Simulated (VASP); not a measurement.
# G0W0 gap of AlN against strain, part 3 of 4

Wanted: the deformation potential of the gap of AlN, from G0W0. The cell is of the zinc-blende type, one of the forms listed for this formula. The start is a computed cell from the Materials Project.

VASP 6.6.1, plane waves and PAW; the level of theory is named at each step.

So far, quasiparticle gap on the mesh (eV): step 4 (G0W0) 4.63. Also gap on the k-mesh (eV): step 3 (empty bands) 3.31; step 5 (ground state of a strained cell, scale 0.94) 3.34.

## 7. G0W0, scale 0.94

This step: G0W0 on PBE; plane waves and PAW (Al_GW, N_GW) (VASP 6.6.1).

G0W0 on the strained cell, with unchanged settings.

The input, INCAR:

```
SYSTEM = AlN
PREC = Accurate
ENCUT = 450
ISMEAR = 0
SIGMA = 0.01
LREAL = .FALSE.
GGA = PE
NBANDS = 88
ALGO = EVGW0
NELMGW = 1
ENCUTGW = 150
NOMEGA = 48
PRECFOCK = Fast
NBANDSGW = 16
LWAVE = .FALSE.
LCHARG = .FALSE.
```

The input, POSCAR:

```
AlN
1.0
    0.0000000000      2.1394097525      2.1394097525
    2.1394097525      0.0000000000      2.1394097525
    2.1394097525      2.1394097525      0.0000000000
Al N
1 1
Direct
    0.0000000000      0.0000000000      0.0000000000
    0.2500000000      0.2500000000      0.2500000000
```

The input, KPOINTS:

```
Automatic mesh
0
Gamma
6 6 6
0 0 0
```

Potentials, in the order of the species: Al_GW and N_GW (PBE family, release 64).

Command:

```console
> mpirun -np 8 vasp_std
```

Log:

```text
[banner, memory and clock lines left out]
running    8 mpi-ranks, on    1 nodes
[...]
[... a notice as in an earlier step ...]

 [... a notice as in an earlier step ...]

 LDA part: xc-table for (Slater+PW92), standard interpolation
 found WAVECAR, reading the header
 POSCAR, INCAR and KPOINTS ok, starting setup
[...]
reading WAVECAR
 the WAVECAR file was read successfully
 initial charge from wavefunction
 available memory per node:     63.32 GB, setting MAXMEM to     64835

 The Fermi energy was updated, please check that it is located mid-gap
 values below the HOMO (VB) or above the LUMO (CB) will cause erroneous energies
 E-fermi :   7.1601

 calculate exact exchange contribution
 the WAVEDER file was read successfully
energies w=
    0.000    0.000    0.762    0.000    1.520    0.000    2.272    0.000
    3.016    0.000    3.749    0.000    4.471    0.000    5.179    0.000
    5.874    0.000    6.556    0.000    7.227    0.000    7.886    0.000
[...]
total number of BLAS operations        253.46 Gflops
NQ=  12   -0.3333    0.3333    0.0000,
|.........|.........|.........|.........|.........|.........|.........|.........
 performed       5586000 updates of chi_q(r,r)
 total number of BLAS operations        287.28 Gflops
NQ=  13    0.5000    0.5000    0.0000,
|.........|.........|.........|.........|.........|.........|.........|.........
 performed       5860000 updates of chi_q(r,r)
 total number of BLAS operations        305.88 Gflops
NQ=  14    0.5000    0.3333    0.1667,
|.........|.........|.........|.........|.........|.........|.........|.........
 performed       6568000 updates of chi_q(r,r)
 total number of BLAS operations        345.87 Gflops
NQ=  15   -0.3333    0.3333    0.1667,
|.........|.........|.........|.........|.........|.........|.........|.........
 performed       7231000 updates of chi_q(r,r)
 total number of BLAS operations        381.55 Gflops
NQ=  16   -0.3333    0.5000    0.1667,
|.........|.........|.........|.........|.........|.........|.........|.........
 performed       7767000 updates of chi_q(r,r)
 total number of BLAS operations        409.02 Gflops
 resolving degeneracies of screened two electron integrals

 calculate QP shifts <psi_nk| G(iteration)W_0 |psi_nk>: iteration 1
 entering main loop
```

It took 80 s on 8 MPI ranks of Intel Xeon Platinum 8259CL at 2.50GHz (Skylake/Cascade Lake), shared host; peak memory 1.4 GiB.

OUTCAR, selected parts (step 7):

```text
 QP shifts <psi_nk| G(iteration)W_0 |psi_nk>: iteration 1
 for sc-GW calculations column KS-energies equals QP-energies in previous step
 and V_xc(KS)=  KS-energies - (<T + V_ion + V_H > + <T+V_H+V_ion>^1  + <V_x>^1)
 k-point   1 :       0.0000    0.0000    0.0000
  band No.  KS-energies  QP-energies   sigma(KS)   V_xc(KS)     V^pw_x(r,r')   Z            occupation Imag(sigma)
      1      -9.8710     -11.4448     -17.0028     -14.8527     -24.9534       0.7320       2.0000       1.3044
      2       5.4889       4.5713     -18.0961     -16.9222     -21.0452       0.7816       2.0000       0.0963
      3       5.4889       4.5713     -18.0961     -16.9222     -21.0452       0.7816       2.0000       0.0963
      4       5.4889       4.5713     -18.0961     -16.9222     -21.0452       0.7816       2.0000       0.0963
      5      10.2319      10.9945     -11.7881     -12.7290      -7.9101       0.8106       0.0000      -0.0615
      6      18.6607      19.6736      -9.2383     -10.4942      -4.1718       0.8064       0.0000      -0.1265
      7      18.6607      19.6736      -9.2383     -10.4942      -4.1718       0.8064       0.0000      -0.1265
      8      18.6607      19.6736      -9.2383     -10.4942      -4.1718       0.8064       0.0000      -0.1265
    ...

[... 2 parts as in an earlier step ...]

[... 1 further part left out ...]
[key lines of the parts left out:]
E-fermi :   7.1601
```

The gap is now 4.728 eV, +100 meV against the unstrained cell.

## 8. Ground state of a strained cell, scale 0.97

This step: PBE; plane waves and PAW (Al_GW, N_GW) (VASP 6.6.1).

The volume is scaled by 0.97, at the same cutoff, mesh and band count, and the chain is run again.

The input, INCAR:

```
SYSTEM = AlN
PREC = Accurate
ENCUT = 450
EDIFF = 1E-08
NELM = 100
ISMEAR = 0
SIGMA = 0.01
LREAL = .FALSE.
ALGO = Normal
GGA = PE
NBANDS = 10
LORBIT = 11
LWAVE = .TRUE.
LCHARG = .FALSE.
KPAR = 8
```

The input, POSCAR:

```
AlN
1.0
    0.0000000000      2.1619315102      2.1619315102
    2.1619315102      0.0000000000      2.1619315102
    2.1619315102      2.1619315102      0.0000000000
Al N
1 1
Direct
    0.0000000000      0.0000000000      0.0000000000
    0.2500000000      0.2500000000      0.2500000000
```

KPOINTS is that of step 7.

Command:

```console
> mpirun -np 8 vasp_std
```

Log:

```text
[... set-up lines as in an earlier step ...]
 entering main loop
       N       E                     dE             d eps       ncg     rms          rms(c)
DAV:   1     0.150324867505E+02    0.15032E+02   -0.44412E+03   336   0.665E+02
DAV:   2    -0.163907052262E+02   -0.31423E+02   -0.29931E+02   370   0.175E+02
DAV:   3    -0.172478802018E+02   -0.85717E+00   -0.85544E+00   410   0.248E+01
DAV:   4    -0.172520151442E+02   -0.41349E-02   -0.41343E-02   382   0.208E+00
[...]
DAV:  12    -0.148304282697E+02   -0.20338E-06   -0.51599E-07   364   0.604E-03    0.783E-04
DAV:  13    -0.148304282510E+02    0.18719E-07   -0.53005E-09   268   0.822E-04    0.988E-05
DAV:  14    -0.148304282542E+02   -0.32378E-08   -0.60658E-10   216   0.255E-04
   1 F= -.14830428E+02 E0= -.14830428E+02  d E =-.638012E-22
 writing wavefunctions
```

The job ended after 4.2 s (8 MPI ranks; peak memory 1.1 GiB; 24 s of CPU time).

From OUTCAR (step 8):

```text
  Total        1.1554168      1.1554168      1.1554168      0.0000000      0.0000000     -0.0000000
  in kB       91.5995746     91.5995746     91.5995746      0.0000000      0.0000000     -0.0000000
  external PRESSURE =      91.5995746 kB  Pullay stress =       0.0000000 kB

 POSITION                                       TOTAL-FORCE (eV/Angst)
 -----------------------------------------------------------------------------------
      0.00000      0.00000      0.00000         0.000000      0.000000      0.000000
      1.08097      1.08097      1.08097        -0.000000     -0.000000     -0.000000
 -----------------------------------------------------------------------------------
    total drift:                               -0.000000     -0.000000     -0.000000

  FREE ENERGIE OF THE ION-ELECTRON SYSTEM (eV)
  ---------------------------------------------------
  free  energy   TOTEN  =       -14.8304282542 eV

  energy  without entropy=      -14.8304282542  energy(sigma->0) =      -14.83042825

[... 1 part as in an earlier step ...]

[... 2 further parts left out ...]
[key lines of the parts left out:]
E-fermi :   5.2809
```

The run ends at a pressure of 9.16 GPa.

## 9. Empty bands, scale 0.97

The empty bands are made again, for the run that follows.

The input, INCAR:

```
SYSTEM = AlN
PREC = Accurate
ENCUT = 450
ISMEAR = 0
SIGMA = 0.01
LREAL = .FALSE.
GGA = PE
NBANDS = 88
ALGO = Exact
NELM = 1
LWAVE = .TRUE.
LCHARG = .FALSE.
LOPTICS = .TRUE.
NEDOS = 1000
CSHIFT = 0.1
```

POSCAR is that of step 8.

KPOINTS is that of step 8.

Command:

```console
> mpirun -np 8 vasp_std
```

Log:

```text
[... set-up lines as in an earlier step ...]
 entering main loop
       N       E                     dE             d eps       ncg     rms          rms(c)
DIA:   1    -0.148304282542E+02   -0.14830E+02    0.00000E+00     0   0.000E+00
   1 F= -.14830428E+02 E0= -.14830428E+02  d E =-.134186E-22
 writing wavefunctions
 optical routines
 imaginary and real dielectric function
 recalculating local potential from charge density
 direction            1
 direction            2
 direction            3
```

Run time: 4.2 s. Hardware: 8 MPI ranks; peak memory 0.91 GiB.

From OUTCAR (step 9):

```text
  Total        1.1553091      1.1553091      1.1553091      0.0000000      0.0000000     -0.0000000
  in kB       91.5910428     91.5910428     91.5910428      0.0000000      0.0000000     -0.0000000
  external PRESSURE =      91.5910428 kB  Pullay stress =       0.0000000 kB

 POSITION                                       TOTAL-FORCE (eV/Angst)
 -----------------------------------------------------------------------------------
      0.00000      0.00000      0.00000        -0.000000     -0.000000     -0.000000
      1.08097      1.08097      1.08097         0.000000      0.000000      0.000000
 -----------------------------------------------------------------------------------
    total drift:                               -0.000000     -0.000000     -0.000000

[... 4 parts as in an earlier step ...]

[... 1 further part left out ...]
[key lines of the parts left out:]
E-fermi :   5.2821
```

## 10. G0W0, scale 0.97

This step: G0W0 on PBE; plane waves and PAW (Al_GW, N_GW) (VASP 6.6.1).

The input, INCAR:

```
SYSTEM = AlN
PREC = Accurate
ENCUT = 450
ISMEAR = 0
SIGMA = 0.01
LREAL = .FALSE.
GGA = PE
NBANDS = 88
ALGO = EVGW0
NELMGW = 1
ENCUTGW = 150
NOMEGA = 48
PRECFOCK = Fast
NBANDSGW = 16
LWAVE = .FALSE.
LCHARG = .FALSE.
```

POSCAR is that of step 9.

KPOINTS is that of step 9.

Command:

```console
> mpirun -np 8 vasp_std
```

Log:

```text
[banner, memory and clock lines left out]
running    8 mpi-ranks, on    1 nodes
[...]
[... a notice as in an earlier step ...]

 [... a notice as in an earlier step ...]

 LDA part: xc-table for (Slater+PW92), standard interpolation
 found WAVECAR, reading the header
 POSCAR, INCAR and KPOINTS ok, starting setup
[...]
reading WAVECAR
 the WAVECAR file was read successfully
 initial charge from wavefunction
 available memory per node:     62.98 GB, setting MAXMEM to     64488

 The Fermi energy was updated, please check that it is located mid-gap
 values below the HOMO (VB) or above the LUMO (CB) will cause erroneous energies
 E-fermi :   6.8793

 calculate exact exchange contribution
 the WAVEDER file was read successfully
energies w=
    0.000    0.000    0.742    0.000    1.480    0.000    2.213    0.000
    2.937    0.000    3.651    0.000    4.353    0.000    5.043    0.000
    5.720    0.000    6.384    0.000    7.036    0.000    7.678    0.000
[...]
total number of BLAS operations        266.06 Gflops
NQ=  12   -0.3333    0.3333    0.0000,
|.........|.........|.........|.........|.........|.........|.........|.........
 performed       5586000 updates of chi_q(r,r)
 total number of BLAS operations        299.88 Gflops
NQ=  13    0.5000    0.5000    0.0000,
|.........|.........|.........|.........|.........|.........|.........|.........
 performed       5860000 updates of chi_q(r,r)
 total number of BLAS operations        318.48 Gflops
NQ=  14    0.5000    0.3333    0.1667,
|.........|.........|.........|.........|.........|.........|.........|.........
 performed       6568000 updates of chi_q(r,r)
 total number of BLAS operations        358.47 Gflops
NQ=  15   -0.3333    0.3333    0.1667,
|.........|.........|.........|.........|.........|.........|.........|.........
 performed       7231000 updates of chi_q(r,r)
 total number of BLAS operations        399.56 Gflops
NQ=  16   -0.3333    0.5000    0.1667,
|.........|.........|.........|.........|.........|.........|.........|.........
 performed       7767000 updates of chi_q(r,r)
 total number of BLAS operations        432.80 Gflops
 resolving degeneracies of screened two electron integrals

 calculate QP shifts <psi_nk| G(iteration)W_0 |psi_nk>: iteration 1
 entering main loop
```

Elapsed: 81 s, on 8 MPI ranks; peak memory 1.3 GiB.

Parts of OUTCAR (step 10):

```text
 QP shifts <psi_nk| G(iteration)W_0 |psi_nk>: iteration 1
 for sc-GW calculations column KS-energies equals QP-energies in previous step
 and V_xc(KS)=  KS-energies - (<T + V_ion + V_H > + <T+V_H+V_ion>^1  + <V_x>^1)
 k-point   1 :       0.0000    0.0000    0.0000
  band No.  KS-energies  QP-energies   sigma(KS)   V_xc(KS)     V^pw_x(r,r')   Z            occupation Imag(sigma)
      1      -9.9563     -11.4961     -16.9347     -14.8218     -24.8605       0.7288       2.0000       1.2893
      2       5.2164       4.3226     -17.9869     -16.8395     -20.9094       0.7789       2.0000       0.0947
      3       5.2164       4.3226     -17.9869     -16.8395     -20.9094       0.7789       2.0000       0.0947
      4       5.2164       4.3226     -17.9869     -16.8395     -20.9094       0.7789       2.0000       0.0947
      5       9.6711      10.4172     -11.6934     -12.6154      -7.8866       0.8092       0.0000      -0.0581
      6      18.0658      19.0517      -9.1558     -10.3822      -4.1085       0.8039       0.0000      -0.1249
      7      18.0658      19.0517      -9.1558     -10.3822      -4.1085       0.8039       0.0000      -0.1249
      8      18.0658      19.0517      -9.1558     -10.3822      -4.1085       0.8039       0.0000      -0.1249
    ...

[... 2 parts as in an earlier step ...]

[... 1 further part left out ...]
[key lines of the parts left out:]
E-fermi :   6.8793
```

The gap is now 4.677 eV, +48 meV against the unstrained cell.

## 11. Ground state of a strained cell, scale 1.03

This step: PBE; plane waves and PAW (Al_GW, N_GW) (VASP 6.6.1).

The volume is scaled by 1.03, at the same cutoff, mesh and band count, and the chain is run again.

The input, INCAR:

```
SYSTEM = AlN
PREC = Accurate
ENCUT = 450
EDIFF = 1E-08
NELM = 100
ISMEAR = 0
SIGMA = 0.01
LREAL = .FALSE.
ALGO = Normal
GGA = PE
NBANDS = 10
LORBIT = 11
LWAVE = .TRUE.
LCHARG = .FALSE.
KPAR = 8
```

The input, POSCAR:

```
AlN
1.0
    0.0000000000      2.2056186646      2.2056186646
    2.2056186646      0.0000000000      2.2056186646
    2.2056186646      2.2056186646      0.0000000000
Al N
1 1
Direct
    0.0000000000      0.0000000000      0.0000000000
    0.2500000000      0.2500000000      0.2500000000
```

KPOINTS is that of step 10.

Command:

```console
> mpirun -np 8 vasp_std
```

Log:

```text
[... set-up lines as in an earlier step ...]
 entering main loop
       N       E                     dE             d eps       ncg     rms          rms(c)
DAV:   1     0.212929373255E+02    0.21293E+02   -0.44336E+03   320   0.659E+02
DAV:   2    -0.157505524190E+02   -0.37043E+02   -0.35619E+02   378   0.177E+02
DAV:   3    -0.171647306641E+02   -0.14142E+01   -0.14114E+01   386   0.315E+01
DAV:   4    -0.171739024651E+02   -0.91718E-02   -0.91708E-02   384   0.308E+00
[...]
DAV:  11    -0.148663434124E+02    0.11894E-05   -0.40889E-06   412   0.235E-02    0.337E-03
DAV:  12    -0.148663435714E+02   -0.15900E-06   -0.42320E-07   352   0.537E-03    0.410E-04
DAV:  13    -0.148663435776E+02   -0.62553E-08   -0.39476E-08   380   0.148E-03
   1 F= -.14866344E+02 E0= -.14866344E+02  d E =-.584458E-14
 writing wavefunctions
```

The job ended after 2.8 s (8 MPI ranks; peak memory 1.1 GiB).

OUTCAR, selected parts (step 11):

```text
  Total       -0.4549991     -0.4549991     -0.4549991     -0.0000000     -0.0000000      0.0000000
  in kB      -33.9703360    -33.9703360    -33.9703360     -0.0000000     -0.0000000      0.0000000
  external PRESSURE =     -33.9703360 kB  Pullay stress =       0.0000000 kB

 POSITION                                       TOTAL-FORCE (eV/Angst)
 -----------------------------------------------------------------------------------
      0.00000      0.00000      0.00000        -0.000000     -0.000000      0.000000
      1.10281      1.10281      1.10281         0.000000      0.000000     -0.000000
 -----------------------------------------------------------------------------------
    total drift:                               -0.000000     -0.000000     -0.000000

  FREE ENERGIE OF THE ION-ELECTRON SYSTEM (eV)
  ---------------------------------------------------
  free  energy   TOTEN  =       -14.8663435776 eV

  energy  without entropy=      -14.8663435776  energy(sigma->0) =      -14.86634358

[... 1 part as in an earlier step ...]

[... 2 further parts left out ...]
[key lines of the parts left out:]
E-fermi :   4.7563
```

The run ends at a pressure of -3.40 GPa.

## 12. Empty bands, scale 1.03

The empty bands are made again, for the run that follows.

The input, INCAR:

```
SYSTEM = AlN
PREC = Accurate
ENCUT = 450
ISMEAR = 0
SIGMA = 0.01
LREAL = .FALSE.
GGA = PE
NBANDS = 88
ALGO = Exact
NELM = 1
LWAVE = .TRUE.
LCHARG = .FALSE.
LOPTICS = .TRUE.
NEDOS = 1000
CSHIFT = 0.1
```

POSCAR is that of step 11.

KPOINTS is that of step 11.

Command:

```console
> mpirun -np 8 vasp_std
```

Log:

```text
[... set-up lines as in an earlier step ...]
 entering main loop
       N       E                     dE             d eps       ncg     rms          rms(c)
DIA:   1    -0.148663435848E+02   -0.14866E+02    0.00000E+00     0   0.000E+00
   1 F= -.14866344E+02 E0= -.14866344E+02  d E =-.374170E-20
 writing wavefunctions
 optical routines
 imaginary and real dielectric function
 recalculating local potential from charge density
 direction            1
 direction            2
 direction            3
```

Wall time 3.8 s (8 MPI ranks); peak memory 0.93 GiB; 25 s of CPU time.

From OUTCAR (step 12):

```text
  Total       -0.4551366     -0.4551366     -0.4551366      0.0000000      0.0000000      0.0000000
  in kB      -33.9806015    -33.9806015    -33.9806015      0.0000000      0.0000000      0.0000000
  external PRESSURE =     -33.9806015 kB  Pullay stress =       0.0000000 kB

 POSITION                                       TOTAL-FORCE (eV/Angst)
 -----------------------------------------------------------------------------------
      0.00000      0.00000      0.00000         0.000000      0.000000      0.000000
      1.10281      1.10281      1.10281        -0.000000     -0.000000     -0.000000
 -----------------------------------------------------------------------------------
    total drift:                               -0.000000     -0.000000     -0.000000

  FREE ENERGIE OF THE ION-ELECTRON SYSTEM (eV)
  ---------------------------------------------------
  free  energy   TOTEN  =       -14.8663435848 eV

  energy  without entropy=      -14.8663435848  energy(sigma->0) =      -14.86634358

[... 2 parts as in an earlier step ...]

[... 1 further part left out ...]
[key lines of the parts left out:]
E-fermi :   4.7693
```

[end of part 3 of 4]

[Lines on the potential files, build, host, timing and source positions are cut from VASP's logs without a mark.]

[Logs are printed without paths, hosts, clocks, repeated set-up lines and the standing remarks that a program may print on its own settings, such as how far it seeks lower states.]

[Hosts, paths, dates, database ids (printed as entryN), source tags and the programs' standing remarks are cut or masked in the printed files.]

[Pressures printed for these runs are not shown converged in the cutoff: they can be off by several GPa and have the wrong sign.]

[In band tables of VASP the shares of atoms and orbitals are scaled to a sum of 1 inside the atoms' spheres.]
